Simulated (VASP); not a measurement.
# GaBi in VASP: notebook

The runs below take GaBi through work function, with revPBE, BLYP, PW91.

Everything below comes from runs of VASP 6.6.1. Logs are shortened: lines on timing, memory, paths and dates and some standing lists are left out, and cuts for length are marked.

## (1) The slab as given

The cell holds a slab with vacuum, 6 atoms: a = 4.501 Å, b = 4.501 Å, c = 23.269 Å, α = 90.00°, β = 90.00°, γ = 120.00°.

## (2) Work function, revPBE

The input, INCAR:

```
SYSTEM = GaBi
PREC = Accurate
ENCUT = 520
EDIFF = 1E-7
ISMEAR = -1
SIGMA = 0.05
LREAL = .FALSE.
LASPH = .TRUE.
NELM = 60
ALGO = Fast
ISIF = 2
LWAVE = .FALSE.
LCHARG = .TRUE.
LDIPOL = .TRUE.
IDIPOL = 3
DIPOL = 0.5 0.5 0.500
GGA = RE
LELF = .TRUE.
LVHAR = .TRUE.
LVACPOTAV = .TRUE.
```

The input, KPOINTS:

```
regular mesh
0
G
  5 5 1
  0 0 0
```

The input, POSCAR:

```
GaBi
1.0
    4.5009669468      0.0000000000      0.0000000000
   -2.2504834734      3.8979517175      0.0000000000
    0.0000000000      0.0000000000     23.2688042766
Bi Ga
3 3
Direct
    0.3333333333      0.6666666667      0.3223199573
    0.6666666667      0.3333333333      0.4802577730
    0.0000000000      0.0000000000      0.6381955888
    0.6666666667      0.3333333333      0.3618044112
    0.0000000000      0.0000000000      0.5197422270
    0.3333333333      0.6666666667      0.6776800427
```

Potentials or basis: VASP PAW PBE potentials, release 64 (Bi_d, Ga_d).

On the command line:

```bash
cat potpaw_PBE.64/Bi_d/POTCAR potpaw_PBE.64/Ga_d/POTCAR > POTCAR
mpirun -np 1 vasp_std > vasp.out
```

OUTCAR:

```text
SYSTEM = GaBi
   PREC = Accurate
   ENCUT = 520
   EDIFF = 1E-7
   ISMEAR = -1
   LREAL = .FALSE.
   LASPH = .TRUE.
   NELM = 60
   ISIF = 2
   GGA = RE

 ion  position               nearest neighbor table
   1  0.333  0.667  0.322-   4 2.76   4 2.76   4 2.76
   2  0.667  0.333  0.480-   4 2.76   5 2.76   5 2.76   5 2.76
   3  0.000  0.000  0.638-   6 2.76   5 2.76   6 2.76   6 2.76
   4  0.667  0.333  0.362-   1 2.76   1 2.76   2 2.76   1 2.76
   5  0.000  0.000  0.520-   3 2.76   2 2.76   2 2.76   2 2.76
   6  0.333  0.667  0.678-   3 2.76   3 2.76   3 2.76

  LATTYP: Found a hexagonal cell.
 ALAT       =     4.5009669468
 C/A-ratio  =     5.1697345374

  Lattice vectors:

 A1 = (   4.5009669468,   0.0000000000,   0.0000000000)
 A2 = (  -2.2504834734,   3.8979517175,   0.0000000000)
 A3 = (   0.0000000000,   0.0000000000,  23.2688042766)

Analysis of symmetry for initial positions (statically):
=====================================================================
 Subroutine PRICEL returns:
 Original cell was already a primitive cell.

 Routine SETGRP: Setting up the symmetry group for a
 hexagonal supercell.

 Subroutine GETGRP returns: Found  6 space group operations
 (whereof  6 operations were pure point group operations)
 out of a pool of 24 trial point group operations.

The static configuration has the point symmetry C_3v.

Analysis of symmetry for dynamics (positions and initial velocities):
=====================================================================
 Subroutine PRICEL returns:
 Original cell was already a primitive cell.

 Routine SETGRP: Setting up the symmetry group for a
 hexagonal supercell.

 Subroutine GETGRP returns: Found  6 space group operations
 (whereof  6 operations were pure point group operations)
 out of a pool of 24 trial point group operations.

The dynamic configuration has the point symmetry C_3v.

 Subroutine INISYM returns: Found  6 space group operations
 (whereof  6 operations are pure point group operations),
 and found     1 'primitive' translations

----------------------------------------------------------------------------------------

                                     Primitive cell

[... 79 lines left out ...]
   LREAL  =      F    real-space projection
   EDIFFG = 0.1E-05   stopping-criterion for IOM
   NSW    =      0    number of steps for IOM
   IBRION =     -1    ionic relax: 0-MD 1-quasi-New 2-CG
   NFREE  =      0    steps in history (QN), initial steepest desc. (CG)
   ISIF   =      2    stress and relaxation
   ISYM   =      2    0-nonsym 1-usesym 2-fastsym
   POTIM  = 0.5000    time-step for ionic-motion
   TEBEG  =    0.0;   TEEND  =   0.0 temperature during run
   PSTRESS=    0.0 pullay stress
   NELECT =      84.0000    total number of electrons
   NUPDOWN=      -1.0000    fix difference up-down
   EMIN   =  10.00;   EMAX   =-10.00  energy-range for DOS
   EFERMI =   0.00;   METHOD = LEGACY
   ISMEAR =    -1;   SIGMA  =   0.05  broadening in eV -4-tet -1-fermi 0-gaus
   EFERMI_NEDOS =   21; number of points for ismear=-14 and -15
   IALGO  =     68    algorithm
   IMIX   =      4    mixing-type and parameters
     AMIX     =   0.40;   BMIX     =  1.00
     AMIX_MAG =   1.60;   BMIX_MAG =  1.00
  volume/ion in A,a.u.               =      68.04       459.16
  Fermi-wavevector in a.u.,A,eV,Ry     =   0.966487  1.826395 12.709151  0.934096
  Thomas-Fermi vector in A             =   2.096292
   LORBIT       =      0    0 simple, 1 ext, 2 COOP (PROOUT), +10 PAW based schemes
   GGA     = RE    functional components
   LHFCALC =     F    Hartree Fock is set to
   AEXX    =    0.0000 exact exchange contribution
   IVDW    =     0    specifies the selected vdW correction
   LEPSILON=     F    determine dielectric tensor
   LRPA    =     F    only Hartree local field effects (RPA)
 non-spin polarized calculation
 RMM-DIIS sequential band-by-band and
  energy-cutoff  :      520.00
  volume of cell :      408.24
 maximum number of plane-waves:     11085
 NGX is ok and might be reduce to    36
   NGX = 17   NGY = 17   NGZ = 87

 number of electron      84.0000002 magnetization

 dipolmoment           0.000000      0.000000     -0.103928 electrons x Angstroem

 Free energy of the ion-electron system (eV)
  ---------------------------------------------------
  ext. energy  EPLUGINS =         0.00000000
  ---------------------------------------------------
  free energy    TOTEN  =       -17.39648941 eV

  energy without entropy =      -17.37474221  energy(sigma->0) =      -17.38561581

 E-fermi :  -0.0430     XC(G=0):  -4.7451

 val. band max:       -0.1249278604   @ k =   0.0000   0.0000   0.0000
 cond. band min:       0.0254167051   @ k =   0.4000   0.2000   0.0000
 fundamental gap:      0.1503445655
 Fermi energy:        -0.0429723255

 k-point     1 :       0.0000    0.0000    0.0000
  band No.  band energies     occupation
      1     -22.8316      2.00000
      2     -22.7939      2.00000
      3     -22.7939      2.00000
      4     -22.7667      2.00000
      5     -22.7667      2.00000
      6     -22.5542      2.00000
[... 254 lines left out ...]
     49       4.2724      0.00000
     50       4.3050      0.00000

------------------------ aborting loop because EDIFF is reached ----------------------------------------

  FORCE on cell =-STRESS in cart. coord.  units (eV):
  Direction    XX          YY          ZZ          XY          YZ          ZX
  --------------------------------------------------------------------------------------
  -------------------------------------------------------------------------------------
  Total        2.8892996      2.8892996      3.3180191      0.0000000      0.0000000     -0.0000000
  in kB       11.3393147     11.3393147     13.0218630      0.0000000      0.0000000     -0.0000000
  external PRESSURE =      11.9001642 kB  Pullay stress =       0.0000000 kB

 VOLUME and BASIS-vectors are now :
 -----------------------------------------------------------------------------
  energy-cutoff  :      520.00
  volume of cell :      408.24
      direct lattice vectors                 reciprocal lattice vectors
     4.500966947  0.000000000  0.000000000     0.222174482  0.128272497  0.000000000
    -2.250483473  3.897951717  0.000000000     0.000000000  0.256544994  0.000000000
     0.000000000  0.000000000 23.268804277     0.000000000  0.000000000  0.042975994

 POSITION                                       TOTAL-FORCE (eV/Angst)
 -----------------------------------------------------------------------------------
     -0.00000      2.59863      7.50000         0.000000      0.000000     -0.367839
      2.25048      1.29932     11.17502        -0.000000     -0.000000      0.387270
      0.00000      0.00000     14.85005        -0.000000      0.000000      0.761399
      2.25048      1.29932      8.41876         0.000000      0.000000     -0.164207
      0.00000      0.00000     12.09378        -0.000000      0.000000     -0.434999
     -0.00000      2.59863     15.76880         0.000000     -0.000000     -0.181624
 -----------------------------------------------------------------------------------
    total drift:                               -0.000003      0.000001      0.000533

  FREE ENERGIE OF THE ION-ELECTRON SYSTEM (eV)
  ---------------------------------------------------
  free  energy   TOTEN  =       -17.3964894106 eV

  energy  without entropy=      -17.3747422075  energy(sigma->0) =      -17.38561581

 vacuum level on the upper side and lower side of the slab         3.458         4.529
```

OSZICAR:

```text
N       E                     dE             d eps       ncg     rms          rms(c)
DAV:   1     0.790639720952E+03    0.79064E+03   -0.41573E+04   556   0.181E+03
DAV:   2     0.869635062867E+02   -0.70368E+03   -0.69053E+03   516   0.473E+02
DAV:   3    -0.114606735801E+02   -0.98424E+02   -0.95709E+02   592   0.182E+02
[... 17 lines left out ...]
RMM:  21    -0.173964863963E+02   -0.93975E-05   -0.17817E-06   475   0.360E-03    0.302E-04
RMM:  22    -0.173964880674E+02   -0.16711E-05   -0.67129E-07   438   0.256E-03    0.270E-04
RMM:  23    -0.173964888952E+02   -0.82772E-06   -0.27155E-07   412   0.207E-03    0.197E-04
RMM:  24    -0.173964893353E+02   -0.44018E-06   -0.20766E-07   399   0.164E-03    0.109E-04
RMM:  25    -0.173964894106E+02   -0.75208E-07   -0.69933E-08   380   0.133E-03
   1 F= -.17396489E+02 E0= -.17385616E+02  d E =-.217472E-01
```

It took 7.1 min on 1 thread of AMD EPYC 7R13 (Zen 3), shared host; peak memory 0.51 GiB.

What came out:

- Free energy: -17.3965 eV
- Largest force: 0.761 eV/Å
- Band gap on the k mesh: none (metal or under the smearing width)
- Work function of the upper face: 3.50 eV
- Work function of the lower face: 4.57 eV

Forces on the atoms (eV/Å):
```
Bi   0.000  0.000 -0.368
Bi   0.000  0.000  0.387
Bi   0.000  0.000  0.761
Ga   0.000  0.000 -0.164
Ga   0.000  0.000 -0.435
Ga   0.000  0.000 -0.182
```

Levels at points of the mesh, in eV from the Fermi level:
| k point | band 38 | band 39 | band 40 | band 41 | band 42 | band 43 | band 44 | band 45 | band 46 | band 47 |
| --- | --- | --- | --- | --- | --- | --- | --- | --- | --- | --- |
| (0.00, 0.00, 0.00) | -0.81 | -0.31 | -0.31 | -0.08 | 0.28 | 0.28 | 0.39 | 0.56 | 1.37 | 3.15 |

Caveat: the PAW data sets were made with another functional, which shifts forces and pressure a little; spin-orbit coupling is left out, which moves the levels of the heavy elements.

(Continued in part 2 of 2.)
